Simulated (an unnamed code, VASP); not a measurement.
**Si (amorphous Si) in two plane-wave programs**

Wanted: the spread between two codes on one cell, functional and k mesh. Of the first pair: The structure shown is the start of the unnamed-code relaxation below; VASP solves that cell, so the two are compared at the walk's first step.

Program: the unnamed code. Level of theory: plane waves, with VASP 6.6.1 beside it; LDA. Results are calculated unless marked as measured.

**1. Set-up**

The cell holds 132 atoms: 132 Si. Its edges and angles: a = 13.753 Å, b = 14.057 Å, c = 13.868 Å, α = 88.2°, β = 90.2°, γ = 89.0°. As first built, before any earlier steps moved the atoms or strained the cell (in the runner's words): 132 atoms (132 Si) placed at random at 2.26 g/cm^3, melted at 2500 K for 20 ps at fixed volume with the modified Tersoff potential (Kumagai, Izumi, Hara and Sakai, Comput. Mater. Sci. 39, 457 (2007)). Quenched from 2500 K to 300 K at 20 K/ps and fixed volume, held 5 ps. The density is a measured one.

**2. The unnamed code: relaxation, LDA**

The unnamed code runs on its default PAW (the set named soft_2) files.

The two programs are compared at the cell with which this relaxation starts, whose forces are those of its first step.

Input file input.yaml:

```yaml
crystal:
  lattice:
    - [13.75247, 0.12075, -0.01975]
    - [0.12075, 14.05456, 0.21825]
    - [-0.01975, 0.21825, 13.86645]
  atoms:
    - { symbol: Si, position: [0.09968, 0.18928, 0.36417] }
    - { symbol: Si, position: [0.10461, 0.99989, 0.78969] }
    - { symbol: Si, position: [0.17761, 0.14204, 0.14718] }
    - { symbol: Si, position: [0.22639, 0.30118, 0.13881] }
    - { symbol: Si, position: [0.64411, 0.76276, 0.15471] }
    - { symbol: Si, position: [0.6985, 0.07368, 0.08294] }
    - { symbol: Si, position: [0.79695, 0.82478, 0.18072] }
    - { symbol: Si, position: [0.72873, 0.79656, 0.76607] }
    - { symbol: Si, position: [0.913, 0.72336, 0.90423] }
    - { symbol: Si, position: [0.83424, 0.15425, 0.68358] }
    - { symbol: Si, position: [0.70609, 0.10786, 0.90805] }
    - { symbol: Si, position: [0.24298, 0.14079, 0.59511] }
    - { symbol: Si, position: [0.34869, 0.61869, 0.58444] }
    - { symbol: Si, position: [0.99135, 0.47367, 0.83169] }
    - { symbol: Si, position: [0.59765, 0.50279, 0.12766] }
    - { symbol: Si, position: [0.98147, 0.99317, 0.51209] }
    - { symbol: Si, position: [0.25665, 0.1521, 0.91031] }
    - { symbol: Si, position: [0.4427, 0.18859, 0.41582] }
    - { symbol: Si, position: [0.37332, 0.90199, 0.60573] }
    - { symbol: Si, position: [0.0363, 0.87975, 0.18164] }
    - { symbol: Si, position: [0.25984, 0.30682, 0.55744] }
    - { symbol: Si, position: [0.9216, 0.71974, 0.56145] }
    - { symbol: Si, position: [0.07353, 0.74239, 0.83119] }
    - { symbol: Si, position: [0.9638, 0.11633, 0.05242] }
    - { symbol: Si, position: [0.16968, 0.80046, 0.95898] }
    - { symbol: Si, position: [0.8429, 0.98598, 0.10925] }
    - { symbol: Si, position: [0.98219, 0.25378, 0.47783] }
    - { symbol: Si, position: [0.23315, 0.66279, 0.03313] }
    - { symbol: Si, position: [0.44821, 0.94025, 0.4589] }
    - { symbol: Si, position: [0.96066, 0.86513, 0.6206] }
[... 96 atom lines left out ...]
    - { symbol: Si, position: [0.22518, 0.53184, 0.67515] }
    - { symbol: Si, position: [0.53804, 0.86759, 0.2329] }
    - { symbol: Si, position: [0.09674, 0.39094, 0.06848] }
    - { symbol: Si, position: [0.63491, 0.01264, 0.79113] }
    - { symbol: Si, position: [0.86436, 0.12911, 0.85131] }
    - { symbol: Si, position: [0.27778, 0.37339, 0.71545] }
kpoints:
  mp_grid: { grid: [1, 1, 1] }
hamiltonian:
  xc: lda
scf:
  occupations: { method: gaussian, width: 0.05 }
output:
  forces: true
  eigenvalues: true
  stress: true
relax:
  f_tol: 0.05
  max_steps: 70
```

Run with:

```console
dft run input.yaml --threads 4 --pin off --max-ram 8192MiB --backend cpu --events-out ev --progress --plain --runs-dir out
```

Numbers of over 12 decimals in the logs are rounded to 6 here.

What it wrote:

```text
Warning: output.stress: scf.convergence.dr2_threshold = 1e-7 eV (the SCF's general default) is looser than the 1.08e-8 eV advised for a printed stress (1e-10 eV for each atom of the cell: 132, of which 108 are counted). What an SCF threshold leaves in a stress goes as its square root, and in the free energy as the threshold itself, and one threshold admits the most on a small cell: [figures from the program's tests c [...]
Engine: dft, aarch64-unknown-linux-gnu
Pseudopotentials: kind: paw
Pseudopotential: Si, paw, valence charge 4, recommended cutoff 420 eV (normal), Si.paw
Functional definition: SPW92
  exchange = slater_x
  correlation = pw_c
Crystal: 132 atoms, lattice volume = 2679.312 Å³
Basis set: ecut = 420 eV, 52401 PW (Γ)
Bands: 396, of which v1, the nominal top of the filled ones, is band 264 counted from 1 (263 counted from 0)
Symmetry: 1 space group operations
Space group: P1 (ITA 1), of the structure as read, at distance tolerance 1.4e-4 Å
k-points: 1
Non-local potential: Si, projectors of the file, l = 0: 2, l = 1: 2, l = 2: 2
PAW form: soft (Blöchl's): semilocal exchange-correlation on the pseudo side does not see the compensation charge
PAW frozen core: Si, regenerated for the run's functional, and the local potential with it (the file was generated under x = pbe(κ = 0.804, μ = 0.219515), c = pbe(β = 0.066725))
PAW one-centre angular grid: Si, 110 points (default); XC on 64 Gauss nodes
Initial density: superposition of atomic densities (neutral atoms: chi_scale 0, normalization atom), corrected by the library's trained network
Initial wavefunctions: pseudopotential atomic-orbital guess
Functional: x = slater, c = lda
SCF iter   1: F=—  HF=-80315.173847 eV  |F-HF|=—  |Δ(HF+E_count)|=         —  Δρ=4.59e-3  dr2=1.09e0  ethr=1.77e-3  ⟨swp⟩=6.0  Hψ=1828  notcnv=0  defer=68
preconditioner: auto → Resta (q_TF=auto, 2.081 Å⁻¹)  ε∞=5.7  [insulator: Δε(μ)=0.265 eV  Ē_g=7.566 eV  σ=0.050 eV  W_gap=1.00  n_scr=414 (ndim 8)  ℏωp=16.5 eV  f_vac=0.001  D(μ)=0.04/eV (n_scr^D=0)  ε∞_Penn≈5.7]
SCF iter   2: F=—  HF=-80315.009902 eV  |F-HF|=—  |Δ(HF+E_count)|=   1.64e-1  Δρ=2.48e-3  dr2=2.37e-1  ethr=2.06e-4  ⟨swp⟩=2.0  Hψ=463  notcnv=0  defer=71
SCF iter   3: F=—  HF=-80314.957093 eV  |F-HF|=—  |Δ(HF+E_count)|=   5.28e-2  Δρ=3.39e-4  dr2=3.52e-3  ethr=4.48e-5  ⟨swp⟩=3.0  Hψ=648  notcnv=0  defer=71
SCF iter   4: F=—  HF=-80314.956922 eV  |F-HF|=—  |Δ(HF+E_count)|=   1.71e-4  Δρ=6.56e-5  dr2=2.36e-4  ethr=6.67e-7  ⟨swp⟩=2.0  Hψ=603  notcnv=0  defer=122
iter 5 did not close the SCF: its close was put off for the readings that it lacked (scf_convergence_deferred on its scf_iter line)
SCF iter   5: F=-80314.956916 eV  HF=-80314.956921 eV  |F-HF|=4.60e-6  |Δ(HF+E_count)|=   1.50e-6  Δρ=1.79e-5  dr2=2.19e-5  ethr=4.47e-8  ⟨swp⟩=3.0  Hψ=587  notcnv=0  defer=122
SCF iter   6: F=-80314.956922 eV  HF=-80314.956923 eV  |F-HF|=6.90e-7  |Δ(HF+E_count)|=   2.06e-6  Δρ=4.98e-6  dr2=2.05e-6  ethr=4.15e-9  ⟨swp⟩=12.0  Hψ=2320  notcnv=0
SCF 1 converged in 6 iterations: F = -80314.956922 eV  dr2 = 2.05e-6
  greatest PAW one-centre occupation: 0.684 electrons in one spin orbital (limit 2), on the Si atom at site 23 (counted from 0), in its partial waves of l = 0
relax step   1: F+E_penalty+E_count = -80314.95692200 eV  Δ(F+E_penalty+E_count) = +0.000e0 eV  max|allowed force component| = 1.767e-1 eV/Å  Δτ_max = 0.0000 Å  (6 SCF iters, dr2 threshold 6.25e-5 eV, accepted)
Initial density: handed on by an earlier stage of this run
Initial wavefunctions: those handed on with the density
iter 1 solved again at ethr=7.46e-6 eV; its pass at ethr=3.10e-3 eV (dr2=3.94e-2 eV) is discarded
SCF iter   1: F=—  HF=-80315.050785 eV  |F-HF|=—  |Δ(HF+E_count)|=         —  Δρ=1.16e-3  dr2=4.37e-2  ethr=7.46e-6  ⟨swp⟩=3.0  Hψ=1110  notcnv=0  defer=122
preconditioner: auto → Resta (q_TF=auto, 2.081 Å⁻¹)  ε∞=5.7  [insulator: Δε(μ)=0.191 eV  Ē_g=7.573 eV  σ=0.050 eV  W_gap=0.99  n_scr=414 (ndim 8)  ℏωp=16.5 eV  f_vac=0.001  D(μ)=1.19/eV (n_scr^D=0)  ε∞_Penn≈5.7]
[...]
- { symbol: Si, position: [0.982454, 0.254325, 0.478652] }
    - { symbol: Si, position: [0.232312, 0.661143, 0.032102] }
    - { symbol: Si, position: [0.447717, 0.940560, 0.458627] }
    - { symbol: Si, position: [0.960458, 0.865154, 0.620844] }
    - { symbol: Si, position: [0.982020, 0.137632, 0.599647] }
    - { symbol: Si, position: [0.914910, 0.247428, 0.954474] }
    - { symbol: Si, position: [0.859208, 0.038232, 0.401342] }
    - { symbol: Si, position: [0.861641, 0.735628, 0.316001] }
    - { symbol: Si, position: [0.958803, 0.623448, 0.047277] }
    - { symbol: Si, position: [0.277615, 0.587321, 0.893020] }
    - { symbol: Si, position: [0.795395, 0.790190, 0.464767] }
    - { symbol: Si, position: [0.306380, 0.045666, 0.210671] }
    - { symbol: Si, position: [0.038385, 0.701449, 0.322125] }
    - { symbol: Si, position: [0.578192, 0.455599, 0.574097] }
    - { symbol: Si, position: [0.656916, 0.266637, 0.888880] }
    - { symbol: Si, position: [0.107084, 0.373933, 0.486580] }
    - { symbol: Si, position: [0.024838, 0.128763, 0.226048] }
    - { symbol: Si, position: [0.403025, 0.463115, 0.339300] }
    - { symbol: Si, position: [0.613550, 0.615836, 0.782101] }
    - { symbol: Si, position: [0.935777, 0.774059, 0.102893] }
    - { symbol: Si, position: [0.931081, 0.992530, 0.252725] }
    - { symbol: Si, position: [0.225638, 0.711032, 0.507358] }
    - { symbol: Si, position: [0.454727, 0.805713, 0.366398] }
    - { symbol: Si, position: [0.479382, 0.569217, 0.025929] }
[...]
- { symbol: Si, position: [0.381262, 0.457474, 0.949916] }
    - { symbol: Si, position: [0.750131, 0.469661, 0.042997] }
    - { symbol: Si, position: [0.224305, 0.530025, 0.674735] }
    - { symbol: Si, position: [0.535299, 0.867582, 0.231243] }
    - { symbol: Si, position: [0.096295, 0.391455, 0.068811] }
    - { symbol: Si, position: [0.637209, 0.015063, 0.790990] }
    - { symbol: Si, position: [0.864273, 0.128435, 0.851062] }
    - { symbol: Si, position: [0.277376, 0.372000, 0.715554] }
```

Wall time 1.8 min (4 threads of Arm Neoverse V1, shared host); peak memory 2.8 GiB.

**3. VASP: single point, LDA, start cell, pair 1**

The same cell, functional (in two slightly different forms), mesh and smearing now go to VASP, with its own data sets.

Lines of VASP's logs that name or quote its potential files are left out.

Input file INCAR:

```
SYSTEM = Si
PREC = Accurate
ENCUT = 400
EDIFF = 1E-06
NELM = 120
ISMEAR = 0
SIGMA = 0.05
LREAL = Auto
ALGO = Normal
GGA = CA
NBANDS = 356
LORBIT = 11
LWAVE = .FALSE.
LCHARG = .FALSE.
ISIF = 2
LASPH = .TRUE.
GGA_COMPAT = .FALSE.
EFERMI = MIDGAP
```

Input file POSCAR:

```
Si
1.0
   13.7524700000      0.1207500000     -0.0197500000
    0.1207500000     14.0545600000      0.2182500000
   -0.0197500000      0.2182500000     13.8664500000
Si
132
Direct
    0.0996792942      0.1892825833      0.3641709120
    0.1046110037      0.9998902634      0.7896931094
    0.1776084844      0.1420415198      0.1471831079
    0.2263865277      0.3011811093      0.1388126274
    0.6441135441      0.7627601503      0.1547078625
    0.6985029694      0.0736809705      0.0829422500
    0.7969533447      0.8247804238      0.1807190378
    0.7287305572      0.7965607926      0.7660679580
    0.9130005603      0.7233600348      0.9042298810
    0.8342410746      0.1542470421      0.6835788428
    0.7060920382      0.1078623505      0.9080481565
    0.2429783691      0.1407925600      0.5951105616
    0.3486890519      0.6186917979      0.5844435399
    0.9913514181      0.4736667501      0.8316909824
    0.5976533334      0.5027885537      0.1276584888
    0.9814665147      0.9931669854      0.5120867467
    0.2566529685      0.1521025153      0.9103103189
    0.4427015584      0.1885929200      0.4158225754
    0.3733182067      0.9019934768      0.6057291490
    0.0363031378      0.8797481607      0.1816407192
    0.2598413584      0.3068230953      0.5574366710
    0.9216002981      0.7197365332      0.5614500544
    0.0735265692      0.7423935661      0.8311878494
    0.9637969234      0.1163310260      0.0524175793
    0.1696774693      0.8004600657      0.9589801803
    0.8429032033      0.9859771396      0.1092534735
    0.9821866762      0.2537834337      0.4778302992
    0.2331524740      0.6627896510      0.0331267859
    0.4482124252      0.9402516321      0.4589020461
    0.9606632252      0.8651322667      0.6206028206
[... 96 atom lines left out ...]
    0.2251824408      0.5318385709      0.6751528751
    0.5380370361      0.8675904434      0.2328984432
    0.0967423774      0.3909387687      0.0684809937
    0.6349112839      0.0126414551      0.7911311475
    0.8643627667      0.1291131907      0.8513132208
    0.2777787220      0.3733884653      0.7154530610
```

Input file KPOINTS:

```
Automatic mesh
0
Gamma
1 1 1
0 0 0
```

The projector-augmented-wave data sets are Si (LDA family, release 64).

Run with:

```console
export OMP_NUM_THREADS=3
mpirun -np 1 vasp_gam
```

What it wrote:

```text
[banner, memory and clock lines left out]
running    1 mpi-ranks, on    1 nodes
[...]
Offloading initialized ...    1 GPUs detected
[...]
LDA part: xc-table for (Slater(with rela. corr.)+CA(PZ))
 , standard interpolation
 POSCAR, INCAR and KPOINTS ok, starting setup
[...]
entering main loop
       N       E                     dE             d eps       ncg     rms          rms(c)
DAV:   1     0.221727422622E+04    0.22173E+04   -0.19616E+05   712   0.106E+03
DAV:   2    -0.477725095202E+03   -0.26950E+04   -0.25183E+04   896   0.199E+02
DAV:   3    -0.768744489148E+03   -0.29102E+03   -0.28392E+03   896   0.587E+01
DAV:   4    -0.778071185538E+03   -0.93267E+01   -0.92340E+01   880   0.126E+01
[...]
DAV:  14    -0.760077855104E+03   -0.91617E-05   -0.47967E-05   832   0.104E-02    0.311E-02
DAV:  15    -0.760077852896E+03    0.22075E-05   -0.16645E-05   864   0.487E-03    0.169E-02
DAV:  16    -0.760077853224E+03   -0.32804E-06   -0.26119E-06   512   0.207E-03
   1 F= -.76007785E+03 E0= -.76007720E+03  d E =-.130467E-02
```

Hardware: 1 × NVIDIA H100 80GB HBM3 (shared with other runs) with 1 MPI rank × 3 threads of AMD EPYC 7R13 (Zen 3), shared host.

From OUTCAR (step 3):

```text
  FREE ENERGIE OF THE ION-ELECTRON SYSTEM (eV)
  ---------------------------------------------------
  free  energy   TOTEN  =      -760.0778532243 eV

  energy  without entropy=     -760.0765485525  energy(sigma->0) =     -760.07720089
```

The run ends at a pressure of -2.51 GPa, with forces up to 0.18 eV/Å.

**4. Differences**

Known differences besides the potentials themselves: the two LDA forms differ slightly; the cutoff is 420 eV in the unnamed code and 400 eV in VASP (PREC = Accurate, projectors in real space); VASP's log shows a relativistic correction to its local exchange, the unnamed code's none. Total energies have different zeros and are not compared.

Forces on 9 of the 132 atoms, those with the largest forces and the largest differences (eV/Å; atoms numbered as in POSCAR):

```
 atom         unnamed x, y, z            VASP x, y, z
 Si11    0.051, 0.094, -0.093    0.049, 0.088, -0.088
 Si47    0.058, 0.091, -0.130    0.054, 0.089, -0.127
 Si61   -0.001, -0.137, 0.063    0.000, -0.133, 0.057
 Si89    0.063, -0.011, 0.177    0.061, -0.015, 0.171
Si110    0.124, -0.015, 0.118    0.119, -0.016, 0.113
Si112   -0.042, -0.115, 0.099   -0.040, -0.111, 0.095
Si113  -0.051, -0.114, -0.096  -0.052, -0.110, -0.090
Si128  -0.106, -0.118, -0.076  -0.102, -0.113, -0.073
Si130     0.129, 0.108, 0.036     0.125, 0.105, 0.034
```

The forces differ by 2.4 meV/Å r.m.s., which is 4.2 % of the r.m.s. force of 0.056 eV/Å (both taken over all components).

**5. The unnamed code: relaxation, LDA**

This run makes the geometry at which the two programs are then compared.

The structure compared here is the end of the unnamed-code relaxation.

This is the run of step 2 again, met here at its other cell.

**6. VASP: single point, LDA, relaxed atoms in a fixed cell, pair 2**

The same cell, functional (in two slightly different forms), mesh and smearing now go to VASP, with its own data sets.

INCAR, as its differences from that of step 3:

```diff
@@ -2,3 +2,3 @@
 PREC = Accurate
-ENCUT = 400
+ENCUT = 500
 EDIFF = 1E-06
```

Input file POSCAR:

```
Si
1.0
   13.7524700000      0.1207500000     -0.0197500000
    0.1207500000     14.0545600000      0.2182500000
   -0.0197500000      0.2182500000     13.8664500000
Si
132
Direct
    0.1000200000      0.1896700000      0.3643000000
    0.1037900000      0.9988000000      0.7885700000
    0.1785800000      0.1423700000      0.1479400000
    0.2259500000      0.3013600000      0.1387200000
    0.6435600000      0.7645500000      0.1550800000
    0.6999600000      0.0749400000      0.0841400000
    0.7968700000      0.8244000000      0.1822500000
    0.7287600000      0.7952500000      0.7657300000
    0.9151100000      0.7229100000      0.9050400000
    0.8353400000      0.1540500000      0.6837800000
    0.7071300000      0.1088900000      0.9085900000
    0.2427200000      0.1404800000      0.5949900000
    0.3475700000      0.6190900000      0.5849600000
    0.9918300000      0.4726100000      0.8297100000
    0.5976600000      0.5037000000      0.1275700000
    0.9822600000      0.9930200000      0.5130100000
    0.2551500000      0.1495500000      0.9098800000
    0.4416500000      0.1884100000      0.4150600000
    0.3724700000      0.9016100000      0.6050900000
    0.0355300000      0.8801800000      0.1823900000
    0.2582200000      0.3063800000      0.5567300000
    0.9213200000      0.7207700000      0.5609400000
    0.0756100000      0.7421100000      0.8320600000
    0.9652500000      0.1146900000      0.0522000000
    0.1719300000      0.7999100000      0.9592200000
    0.8426800000      0.9852900000      0.1090600000
    0.9824500000      0.2543200000      0.4786500000
    0.2323100000      0.6611400000      0.0321000000
    0.4477200000      0.9405600000      0.4586300000
    0.9604600000      0.8651500000      0.6208400000
[... 96 atom lines left out ...]
    0.2243000000      0.5300300000      0.6747400000
    0.5353000000      0.8675800000      0.2312400000
    0.0962900000      0.3914600000      0.0688100000
    0.6372100000      0.0150600000      0.7909900000
    0.8642700000      0.1284300000      0.8510600000
    0.2773800000      0.3720000000      0.7155500000
```

KPOINTS is that of step 3.

What it wrote:

```text
[... set-up lines as in an earlier step ...]
 entering main loop
       N       E                     dE             d eps       ncg     rms          rms(c)
DAV:   1     0.247413179312E+04    0.24741E+04   -0.22443E+05   712   0.127E+03
DAV:   2    -0.448271117057E+03   -0.29224E+04   -0.27373E+04   904   0.212E+02
DAV:   3    -0.767557111270E+03   -0.31929E+03   -0.31038E+03   880   0.623E+01
DAV:   4    -0.778579793486E+03   -0.11023E+02   -0.10893E+02   880   0.136E+01
[...]
DAV:  14    -0.760202082576E+03   -0.11298E-04   -0.50025E-05   832   0.105E-02    0.323E-02
DAV:  15    -0.760202079960E+03    0.26164E-05   -0.17813E-05   872   0.503E-03    0.167E-02
DAV:  16    -0.760202080291E+03   -0.33132E-06   -0.25843E-06   512   0.217E-03
   1 F= -.76020208E+03 E0= -.76020116E+03  d E =-.185049E-02
```

Parts of OUTCAR (step 6):

```text
  FREE ENERGIE OF THE ION-ELECTRON SYSTEM (eV)
  ---------------------------------------------------
  free  energy   TOTEN  =      -760.2020802911 eV

  energy  without entropy=     -760.2002297994  energy(sigma->0) =     -760.20115505
```

The run ends at a pressure of -2.10 GPa, with forces up to 0.061 eV/Å.

**7. Side by side**

What differs besides the data sets and the points named for the pairs above, as far as they apply: the cutoff is 420 eV in the unnamed code and 500 eV in VASP (PREC = Accurate, projectors in real space). Total energies have different zeros and are not compared.

Both answers:

```
              quantity  unnamed  VASP  difference
        pressure (GPa)   -2.14  -2.10       -0.03
gap on the k mesh (eV)   0.184  0.185      -0.001
```

The largest component of a force difference here is 10 meV/Å. A gap on the mesh is an upper bound, since the band edges may lie between its points.

**8. Outcome**

```yaml
r_m_s_force_difference_single_point_lda_start_cell_pair_1: 2.4 meV/Å
difference_in_gap_on_the_k_mesh_single_point_lda_relaxed_atoms_in_a_fixed_cell_pair_2: -7.8e-4 eV
```

What this shows: The r.m.s. force difference is 2.4 meV/Å (single point, LDA, start cell, pair 1), within the 12 meV/Å picked in this series as the mark of a large difference. Such differences can come from data sets, numerical settings and the points named under the comparisons, not from the functional's error against experiment.

[Lines on the potential files, build, host, timing and source positions are cut from VASP's logs without a mark.]

[Logs are printed without paths, hosts, clocks, repeated set-up lines and the standing remarks that a program may print on its own settings, such as how far it seeks lower states.]

[Hosts, paths, dates, database ids (printed as entryN), source tags and the programs' standing remarks are cut or masked in the printed files.]

[VASP runs that did not converge can be left out without a line of their own.]
